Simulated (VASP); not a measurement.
# SrCd4Pt2 (P4_2/mnm) in VASP: further runs

SrCd4Pt2 is run at these levels: r2SCAN; tasks: single point.

All numbers are computed with VASP 6.6.1; they aren't measurements. Logs are shortened: lines on timing, memory, paths and dates and some standing lists are left out, and cuts for length are marked.

## (1) The cell of the first run

Symmetry: P4_2/mnm, No. 136, tetragonal system. Conventional cell: a = 8.281 Å, b = 8.281 Å, c = 4.477 Å, α = 90.00°, β = 90.00°, γ = 90.00°. Sr (site symmetry mmm) has 6 Pt at 3.30 to 3.40 Å and 12 Cd at 3.62 to 3.69 Å within 4.3 Å. Cd (site symmetry m) has 4 Pt at 2.77 to 3.78 Å and 6 Cd at 2.93 to 3.09 Å and 3 Sr at 3.62 to 3.69 Å within 3.8 Å. Within 3.6 Å of Pt (site symmetry m2m) lie 6 Cd at 2.77 to 2.78 Å and 3 Sr at 3.30 to 3.40 Å.

## (2) Single point, r2SCAN

File POSCAR:

```
SrCd4Pt2
1.0
    8.2805790988      0.0000000000      0.0000000000
    0.0000000000      8.2805790988      0.0000000000
    0.0000000000      0.0000000000      4.4772689070
Sr Cd Pt
2 8 4
Direct
    0.0000000000      0.0000000000      0.0000000000
    0.5000000000      0.5000000000      0.5000000000
    0.8425276674      0.4079559989      0.0000000000
    0.0920440011      0.3425276674      0.5000000000
    0.1574723326      0.5920440011      0.0000000000
    0.9079559989      0.6574723326      0.5000000000
    0.3425276674      0.0920440011      0.5000000000
    0.5920440011      0.1574723326      0.0000000000
    0.6574723326      0.9079559989      0.5000000000
    0.4079559989      0.8425276674      0.0000000000
    0.2816296477      0.2816296477      0.0000000000
    0.2183703523      0.7816296477      0.5000000000
    0.7183703523      0.7183703523      0.0000000000
    0.7816296477      0.2183703523      0.5000000000
```

File INCAR.step1:

```
PREC = Accurate
ENCUT = 520
ISMEAR = -1
SIGMA = 0.1
LREAL = F
LASPH = T
NELM = 60
NBANDS = 91
GGA = PE
ALGO = Normal
EDIFF = 1E-4
LWAVE = T
LCHARG = F
LUSENCCL = F
```

File INCAR.step2:

```
PREC = Accurate
ENCUT = 520
EDIFF = 1E-6
ISMEAR = -1
SIGMA = 0.1
LREAL = F
LASPH = T
NELM = 60
ALGO = Normal
ISIF = 2
LWAVE = F
LCHARG = T
METAGGA = R2SCAN
LMIXTAU = T
LELF = T
LVHAR = T
NBANDS = 91
ISTART = 1
LUSENCCL = F
```

File KPOINTS:

```
regular mesh
0
Gamma
  4 4 7
```

Potentials or basis: VASP PAW PBE potentials, release 64 (Sr_sv, Cd, Pt).

Launch:

```bash
cat potpaw_PBE.64/Sr_sv/POTCAR potpaw_PBE.64/Cd/POTCAR potpaw_PBE.64/Pt/POTCAR > POTCAR
cp INCAR.step1 INCAR
mpirun -np 1 vasp_std > vasp.out
cp INCAR.step2 INCAR
mpirun -np 1 vasp_std > vasp.out
```

OUTCAR:

```text
PREC = Accurate
   ENCUT = 520
   EDIFF = 1E-6
   ISMEAR = -1
   LREAL = F
   LASPH = T
   NELM = 60
   ISIF = 2
   METAGGA = R2SCAN
   ISTART = 1

 ion  position               nearest neighbor table
   1  0.000  0.000  0.000-  11 3.30  13 3.30  12 3.40  14 3.40  12 3.40  14 3.40   8 3.62  10 3.62
                             3 3.62   5 3.62   9 3.69   6 3.69   4 3.69   6 3.69   7 3.69   9 3.69
   2  0.500  0.500  0.500-  12 3.30  14 3.30  13 3.40  11 3.40  11 3.40  13 3.40   7 3.62   9 3.62
                             4 3.62   6 3.62   3 3.69  10 3.69   3 3.69   5 3.69   8 3.69  10 3.69
   3  0.843  0.408  0.000-  13 2.77  14 2.78  14 2.78   8 2.93   5 3.02   4 3.09   4 3.09   6 3.09
                             6 3.09   1 3.62   2 3.69   2 3.69
   4  0.092  0.343  0.500-  14 2.77  11 2.78  11 2.78   7 2.93   6 3.02   5 3.09   3 3.09   5 3.09
                             3 3.09   2 3.62   1 3.69   1 3.69
   5  0.157  0.592  0.000-  11 2.77  12 2.78  12 2.78  10 2.93   3 3.02   4 3.09   4 3.09   6 3.09
                             6 3.09   1 3.62   2 3.69   2 3.69
   6  0.908  0.657  0.500-  12 2.77  13 2.78  13 2.78   9 2.93   4 3.02   3 3.09   3 3.09   5 3.09
                             5 3.09   2 3.62   1 3.69   1 3.69
   7  0.343  0.092  0.500-  12 2.77  11 2.78  11 2.78   4 2.93   9 3.02  10 3.09   8 3.09  10 3.09
                             8 3.09   2 3.62   1 3.69   1 3.69
   8  0.592  0.157  0.000-  11 2.77  14 2.78  14 2.78   3 2.93  10 3.02   7 3.09   7 3.09   9 3.09
                             9 3.09   1 3.62   2 3.69   2 3.69
   9  0.657  0.908  0.500-  14 2.77  13 2.78  13 2.78   6 2.93   7 3.02  10 3.09   8 3.09  10 3.09
                             8 3.09   2 3.62   1 3.69   1 3.69
  10  0.408  0.843  0.000-  13 2.77  12 2.78  12 2.78   5 2.93   8 3.02   9 3.09   7 3.09   9 3.09
                             7 3.09   1 3.62   2 3.69   2 3.69
  11  0.282  0.282  0.000-   5 2.77   8 2.77   7 2.78   4 2.78   4 2.78   7 2.78   1 3.30   2 3.40
                             2 3.40
  12  0.218  0.782  0.500-   6 2.77   7 2.77   5 2.78  10 2.78   5 2.78  10 2.78   2 3.30   1 3.40
                             1 3.40
  13  0.718  0.718  0.000-   3 2.77  10 2.77   9 2.78   6 2.78   6 2.78   9 2.78   1 3.30   2 3.40
                             2 3.40
  14  0.782  0.218  0.500-   4 2.77   9 2.77   8 2.78   3 2.78   3 2.78   8 2.78   2 3.30   1 3.40
                             1 3.40

  LATTYP: Found a simple tetragonal cell.
 ALAT       =     8.2805790988
 C/A-ratio  =     0.5406951439

  Lattice vectors:

 A1 = (   8.2805790988,   0.0000000000,   0.0000000000)
 A2 = (   0.0000000000,   8.2805790988,   0.0000000000)
 A3 = (   0.0000000000,   0.0000000000,   4.4772689070)

Analysis of symmetry for initial positions (statically):
=====================================================================
 Subroutine PRICEL returns:
 Original cell was already a primitive cell.

 Routine SETGRP: Setting up the symmetry group for a
 simple tetragonal supercell.

 Subroutine GETGRP returns: Found 16 space group operations
 (whereof  8 operations were pure point group operations)
 out of a pool of 16 trial point group operations.

The static configuration has the point symmetry D_2h.
 The point group associated with its full space group is D_4h.

Analysis of symmetry for dynamics (positions and initial velocities):
=====================================================================
 Subroutine PRICEL returns:
 Original cell was already a primitive cell.

 Routine SETGRP: Setting up the symmetry group for a
 simple tetragonal supercell.

 Subroutine GETGRP returns: Found 16 space group operations
 (whereof  8 operations were pure point group operations)
 out of a pool of 16 trial point group operations.

The dynamic configuration has the point symmetry D_2h.
 The point group associated with its full space group is D_4h.

 Subroutine INISYM returns: Found 16 space group operations
 (whereof  8 operations are pure point group operations),
 and found     1 'primitive' translations

----------------------------------------------------------------------------------------

                                     Primitive cell

  volume of cell :     306.9973

  direct lattice vectors                    reciprocal lattice vectors
     8.280579099  0.000000000  0.000000000     0.120764501  0.000000000  0.000000000
     0.000000000  8.280579099  0.000000000     0.000000000  0.120764501  0.000000000
     0.000000000  0.000000000  4.477268907     0.000000000  0.000000000  0.223350444

  length of vectors
     8.280579099  8.280579099  4.477268907     0.120764501  0.120764501  0.223350444

  position of ions in fractional coordinates (direct lattice)
     0.000000000  0.000000000  0.000000000
     0.500000000  0.500000000  0.500000000
     0.842527667  0.407955999  0.000000000
     0.092044001  0.342527667  0.500000000
     0.157472333  0.592044001  0.000000000
     0.907955999  0.657472333  0.500000000
     0.342527667  0.092044001  0.500000000
     0.592044001  0.157472333  0.000000000
     0.657472333  0.907955999  0.500000000
     0.407955999  0.842527667  0.000000000
     0.281629648  0.281629648  0.000000000
     0.218370352  0.781629648  0.500000000
     0.718370352  0.718370352  0.000000000
     0.781629648  0.218370352  0.500000000

  ion indices of the primitive-cell ions
   primitive index   ion index
                 1           1
                 2           2
                 3           3
                 4           4
                 5           5
                 6           6
                 7           7
                 8           8
                 9           9
                10          10
                11          11
                12          12
                13          13
                14          14

----------------------------------------------------------------------------------------

 KPOINTS: regular mesh

Automatic generation of k-mesh.
 Grid dimensions read from file:
 generate k-points for:    4    4    7

 Generating k-lattice:

  Cartesian coordinates                     Fractional coordinates (reciprocal lattice)
     0.030191125  0.000000000  0.000000000     0.250000000  0.000000000  0.000000000
[... 18 lines left out ...]
  0.500000  0.000000  0.000000      2.000000
  0.250000  0.250000  0.000000      4.000000
  0.500000  0.250000  0.000000      4.000000
  0.500000  0.500000  0.000000      1.000000
[... 16 lines left out ...]
  0.500000  0.250000  0.428571      8.000000
  0.500000  0.500000  0.428571      2.000000
   k-points           NKPTS =     24   k-points in BZ     NKDIM =     24   number of bands    NBANDS=     91
   number of dos      NEDOS =    301   number of ions     NIONS =     14
   total plane-waves  NPLWV = 147456
   dimension x,y,z NGX =    64 NGY =   64 NGZ =   36
   dimension x,y,z NGXF=   128 NGYF=  128 NGZF=   72
   ions per type =               2   8   4
   NGX,Y,Z   is equivalent  to a cutoff of  12.85, 12.85, 13.37 a.u.
   NGXF,Y,Z  is equivalent  to a cutoff of  25.70, 25.70, 26.73 a.u.
 SYSTEM =  unknown system
   PREC   = accura    normal or accurate (medium, high low for compatibility)
   ISTART =      1    job   : 0-new  1-cont  2-samecut
   ICHARG =      0    charge: 1-file 2-atom 10-const
   ISPIN  =      1    spin polarized calculation?
   LNONCOLLINEAR =      F non collinear calculations
   LSORBIT =      F    spin-orbit coupling
   LASPH  =      T    aspherical Exc in radial PAW
   ENCUT  =  520.0 eV  38.22 Ry    6.18 a.u.  15.40 15.40  8.32*2*pi/ulx,y,z
   NELM   =     60;   NELMIN=  2; NELMDL=  0     # of ELM steps
   EDIFF  = 0.1E-05   stopping-criterion for ELM
   LREAL  =      F    real-space projection
   EDIFFG = 0.1E-04   stopping-criterion for IOM
   NSW    =      0    number of steps for IOM
   IBRION =     -1    ionic relax: 0-MD 1-quasi-New 2-CG
   NFREE  =      0    steps in history (QN), initial steepest desc. (CG)
   ISIF   =      2    stress and relaxation
   ISYM   =      2    0-nonsym 1-usesym 2-fastsym
   POTIM  = 0.5000    time-step for ionic-motion
   TEBEG  =    0.0;   TEEND  =   0.0 temperature during run
   PSTRESS=    0.0 pullay stress
   NELECT =     156.0000    total number of electrons
   NUPDOWN=      -1.0000    fix difference up-down
   EMIN   =  10.00;   EMAX   =-10.00  energy-range for DOS
   EFERMI =   0.00;   METHOD = LEGACY
   ISMEAR =    -1;   SIGMA  =   0.10  broadening in eV -4-tet -1-fermi 0-gaus
   EFERMI_NEDOS =   21; number of points for ismear=-14 and -15
   IALGO  =     38    algorithm
   IMIX   =      4    mixing-type and parameters
     AMIX     =   0.40;   BMIX     =  1.00
     AMIX_MAG =   1.60;   BMIX_MAG =  1.00
  volume/ion in A,a.u.               =      21.93       147.98
  Fermi-wavevector in a.u.,A,eV,Ry     =   1.306386  2.468711 23.220304  1.706644
  Thomas-Fermi vector in A             =   2.437191
   LORBIT       =      0    0 simple, 1 ext, 2 COOP (PROOUT), +10 PAW based schemes
   METAGGA = R2SCAN    functional components
   LHFCALC =     F    Hartree Fock is set to
   AEXX    =    0.0000 exact exchange contribution
   IVDW    =     0    specifies the selected vdW correction
   LEPSILON=     F    determine dielectric tensor
   LRPA    =     F    only Hartree local field effects (RPA)
 non-spin polarized calculation
  energy-cutoff  :      520.00
  volume of cell :      307.00
 maximum number of plane-waves:      8333
 NGX is ok and might be reduce to    64
   NGX = 31   NGY = 31   NGZ = 17

 number of electron     156.0000011 magnetization

 Free energy of the ion-electron system (eV)
  ---------------------------------------------------
  ext. energy  EPLUGINS =         0.00000000
  ---------------------------------------------------
  free energy    TOTEN  =      -404.41811753 eV

  energy without entropy =     -404.28054404  energy(sigma->0) =     -404.34933079

 E-fermi :   4.1182     XC(G=0): -11.6465

 val. band max:        4.0358030103   @ k =   0.5000   0.2500   0.4286
 cond. band min:       4.1281149717   @ k =   0.0000   0.0000   0.2857
 fundamental gap:      0.0923119614
 Fermi energy:         4.1181915024

 k-point     1 :       0.0000    0.0000    0.0000
  band No.  band energies     occupation
      1     -32.7906      2.00000
      2     -32.7902      2.00000
      3     -14.2234      2.00000
      4     -14.2234      2.00000
      5     -14.1905      2.00000
      6     -14.1882      2.00000
[... 82 lines left out ...]
     89       8.3880      0.00000
     90       8.7563      0.00000

 k-point     2 :       0.2500    0.0000    0.0000
  band No.  band energies     occupation
      1     -32.7905      2.00000
      2     -32.7902      2.00000
      3     -14.2232      2.00000
      4     -14.2231      2.00000
      5     -14.1902      2.00000
      6     -14.1885      2.00000
[... 2045 lines left out ...]
      6     -14.2148      2.00000
[... 82 lines left out ...]
     89       6.9387      0.00000
     90       6.9387      0.00000
 [bands above 90 left out]

------------------------ aborting loop because EDIFF is reached ----------------------------------------

  FORCE on cell =-STRESS in cart. coord.  units (eV):
  Direction    XX          YY          ZZ          XY          YZ          ZX
  --------------------------------------------------------------------------------------
  -------------------------------------------------------------------------------------
  Total        1.1354974      1.1354974      1.2655621     -0.0000000      0.0000000      0.0000000
  in kB        5.9260065      5.9260065      6.6047964     -0.0000000      0.0000000      0.0000000
  external PRESSURE =       6.1522698 kB  Pullay stress =       0.0000000 kB

 VOLUME and BASIS-vectors are now :
 -----------------------------------------------------------------------------
  energy-cutoff  :      520.00
  volume of cell :      307.00
      direct lattice vectors                 reciprocal lattice vectors
     8.280579099  0.000000000  0.000000000     0.120764501  0.000000000  0.000000000
     0.000000000  8.280579099  0.000000000     0.000000000  0.120764501  0.000000000
     0.000000000  0.000000000  4.477268907     0.000000000  0.000000000  0.223350444

 POSITION                                       TOTAL-FORCE (eV/Angst)
 -----------------------------------------------------------------------------------
      0.00000      0.00000      0.00000         0.000000      0.000000     -0.000000
      4.14029      4.14029      2.23863         0.000000      0.000000     -0.000000
      6.97662      3.37811      0.00000         0.006868      0.005530      0.000000
      0.76218      2.83633      2.23863        -0.005530      0.006868     -0.000000
      1.30396      4.90247      0.00000        -0.006868     -0.005530     -0.000000
      7.51840      5.44425      2.23863         0.005530     -0.006868      0.000000
      2.83633      0.76218      2.23863         0.006868     -0.005530      0.000000
      4.90247      1.30396      0.00000        -0.005530     -0.006868     -0.000000
      5.44425      7.51840      2.23863        -0.006868      0.005530     -0.000000
      3.37811      6.97662      0.00000         0.005530      0.006868      0.000000
      2.33206      2.33206      0.00000         0.013392      0.013392      0.000000
      1.80823      6.47235      2.23863        -0.013392      0.013392     -0.000000
      5.94852      5.94852      0.00000        -0.013392     -0.013392     -0.000000
      6.47235      1.80823      2.23863         0.013392     -0.013392     -0.000000
 -----------------------------------------------------------------------------------
    total drift:                                0.000000      0.000000      0.000000

  FREE ENERGIE OF THE ION-ELECTRON SYSTEM (eV)
  ---------------------------------------------------
  free  energy   TOTEN  =      -404.4181175320 eV

  energy  without entropy=     -404.2805440441  energy(sigma->0) =     -404.34933079
```

Wall time 3.3 min (1 × NVIDIA H100 80GB with 1 thread of AMD EPYC 7R13 (Zen 3), shared host); peak memory 1.8 GiB.

Results:

- Free energy: -404.4181 eV
- Pressure: 0.6 GPa
- Largest force: 0.019 eV/Å
- Band gap on the k mesh: zero (bands 78 and 79 overlap by 1.54 eV)

Forces on the atoms (eV/Å):
```
Sr   0.000  0.000  0.000
Sr   0.000  0.000  0.000
Cd   0.007  0.006  0.000
Cd  -0.006  0.007  0.000
Cd  -0.007 -0.006  0.000
Cd   0.006 -0.007  0.000
Cd   0.007 -0.006  0.000
Cd  -0.006 -0.007  0.000
Cd  -0.007  0.006  0.000
Cd   0.006  0.007  0.000
Pt   0.013  0.013  0.000
Pt  -0.013  0.013  0.000
Pt  -0.013 -0.013  0.000
Pt   0.013 -0.013  0.000
```

Caveat: the PAW data sets were made with another functional, which shifts forces and pressure a little; spin-orbit coupling is left out, which moves the levels of the heavy elements.

## (3) Single point, r2SCAN

This run uses another cell than the first one, of 20.61 Å³/atom.

File POSCAR:

```
SrCd4Pt2
1.0
    8.1115402600      0.0000000000      0.0000000000
    0.0000000000      8.1115402600      0.0000000000
    0.0000000000      0.0000000000      4.3858704300
Sr Cd Pt
2 8 4
Direct
    0.0000000000      0.0000000000      0.0000000000
    0.5000000000      0.5000000000      0.5000000000
    0.8456568274      0.4058036636      0.0000000000
    0.0941963364      0.3456568274      0.5000000000
    0.1543431726      0.5941963364      0.0000000000
    0.9058036636      0.6543431726      0.5000000000
    0.3456568274      0.0941963364      0.5000000000
    0.5941963364      0.1543431726      0.0000000000
    0.6543431726      0.9058036636      0.5000000000
    0.4058036636      0.8456568274      0.0000000000
    0.2849217713      0.2849217713      0.0000000000
    0.2150782287      0.7849217713      0.5000000000
    0.7150782287      0.7150782287      0.0000000000
    0.7849217713      0.2150782287      0.5000000000
```

File INCAR.step1:

```
SYSTEM = SrCd4Pt2
PREC     = Accurate       ! precision mode
ENCUT    = 520            ! plane-wave cutoff, eV
ISMEAR   = -1             ! smearing method
SIGMA    = 0.1            ! smearing width, eV
LREAL    = .False.        ! projectors in reciprocal space
LASPH    = .True.         ! aspherical terms in the spheres
NELM     = 100            ! most SCF steps
NBANDS   = 91             ! bands
GGA      = PE             ! functional
ALGO     = Normal         ! electronic algorithm
EDIFF    = 1E-4           ! SCF threshold, eV
LWAVE    = .True.         ! write WAVECAR
LCHARG   = .False.        ! write CHGCAR
LUSENCCL = .False.
```

File INCAR.step2:

```
SYSTEM = SrCd4Pt2
PREC     = Accurate       ! precision mode
ENCUT    = 520            ! plane-wave cutoff, eV
EDIFF    = 1E-6           ! SCF threshold, eV
ISMEAR   = -1             ! smearing method
SIGMA    = 0.1            ! smearing width, eV
LREAL    = .False.        ! projectors in reciprocal space
LASPH    = .True.         ! aspherical terms in the spheres
NELM     = 100            ! most SCF steps
ALGO     = Normal         ! electronic algorithm
ISIF     = 2              ! what is computed and relaxed
LWAVE    = .False.        ! write WAVECAR
LCHARG   = .True.         ! write CHGCAR
METAGGA  = R2SCAN         ! meta-GGA
LMIXTAU  = .True.       
LELF     = .True.         ! ELF
LVHAR    = .True.       
NBANDS   = 91             ! bands
ISTART   = 1            
LUSENCCL = .False.
```

File KPOINTS:

```
Automatic mesh
0
Gamma
  4 4 8
  0 0 0
```

Potentials or basis: VASP PAW PBE potentials, release 64 (Sr_sv, Cd, Pt).

Launch:

```bash
cat potpaw_PBE.64/Sr_sv/POTCAR potpaw_PBE.64/Cd/POTCAR potpaw_PBE.64/Pt/POTCAR > POTCAR
cp INCAR.step1 INCAR
mpirun -np 1 vasp_std > vasp.out
cp INCAR.step2 INCAR
mpirun -np 1 vasp_std > vasp.out
```

Run time: 4 min. Hardware: 1 × NVIDIA H100 80GB with 1 thread of AMD EPYC 7R13 (Zen 3), shared host; peak memory 1.8 GiB.

Results (log left out):

| Property | Result |
| --- | --- |
| Free energy | -403.9946 eV |
| Pressure | 6.8 GPa |
| Largest force | 0.018 eV/Å |
| Band gap on the k mesh | zero (bands 78 and 79 overlap by 1.74 eV) |

Forces on the atoms (eV/Å):
```
Sr   0.000  0.000  0.000
Sr   0.000  0.000  0.000
Cd   0.010  0.004  0.000
Cd  -0.004  0.010  0.000
Cd  -0.010 -0.004  0.000
Cd   0.004 -0.010  0.000
Cd   0.010 -0.004  0.000
Cd  -0.004 -0.010  0.000
Cd  -0.010  0.004  0.000
Cd   0.004  0.010  0.000
Pt   0.013  0.013  0.000
Pt  -0.013  0.013  0.000
Pt  -0.013 -0.013  0.000
Pt   0.013 -0.013  0.000
```

Stress tensor (GPa, compression positive):
```
6.54 0.00 0.00
0.00 6.54 0.00
0.00 0.00 7.38
```

Levels at points of the mesh, in eV from the Fermi level:
| k point | band 75 | band 76 | band 77 | band 78 | band 79 | band 80 | band 81 | band 82 |
| --- | --- | --- | --- | --- | --- | --- | --- | --- |
| (0.00, 0.00, 0.00) | -1.93 | -1.72 | -0.03 | 0.13 | 1.77 | 2.07 | 2.07 | 2.26 |
| (0.50, 0.00, 0.00) | -0.29 | -0.29 | 0.74 | 0.74 | 1.04 | 1.04 | 1.74 | 1.74 |
| (0.50, 0.50, 0.00) | -0.96 | -0.96 | 0.30 | 0.30 | 0.85 | 0.85 | 1.34 | 1.34 |
| (0.00, 0.00, 0.50) | -1.78 | -1.78 | -1.62 | -1.62 | -0.40 | -0.40 | 0.13 | 0.13 |
| (0.50, 0.00, 0.50) | -2.22 | -2.22 | -1.09 | -1.09 | -0.80 | -0.80 | 0.94 | 0.94 |
| (0.50, 0.50, 0.50) | -2.21 | -2.21 | -0.33 | -0.33 | -0.16 | -0.16 | 0.80 | 0.80 |

Caveat: the cell stands under pressure; the PAW data sets were made with another functional, which shifts forces and pressure a little; spin-orbit coupling is left out, which moves the levels of the heavy elements.

The gap in the log of VASP goes by the Fermi energy; the results here count the filled bands.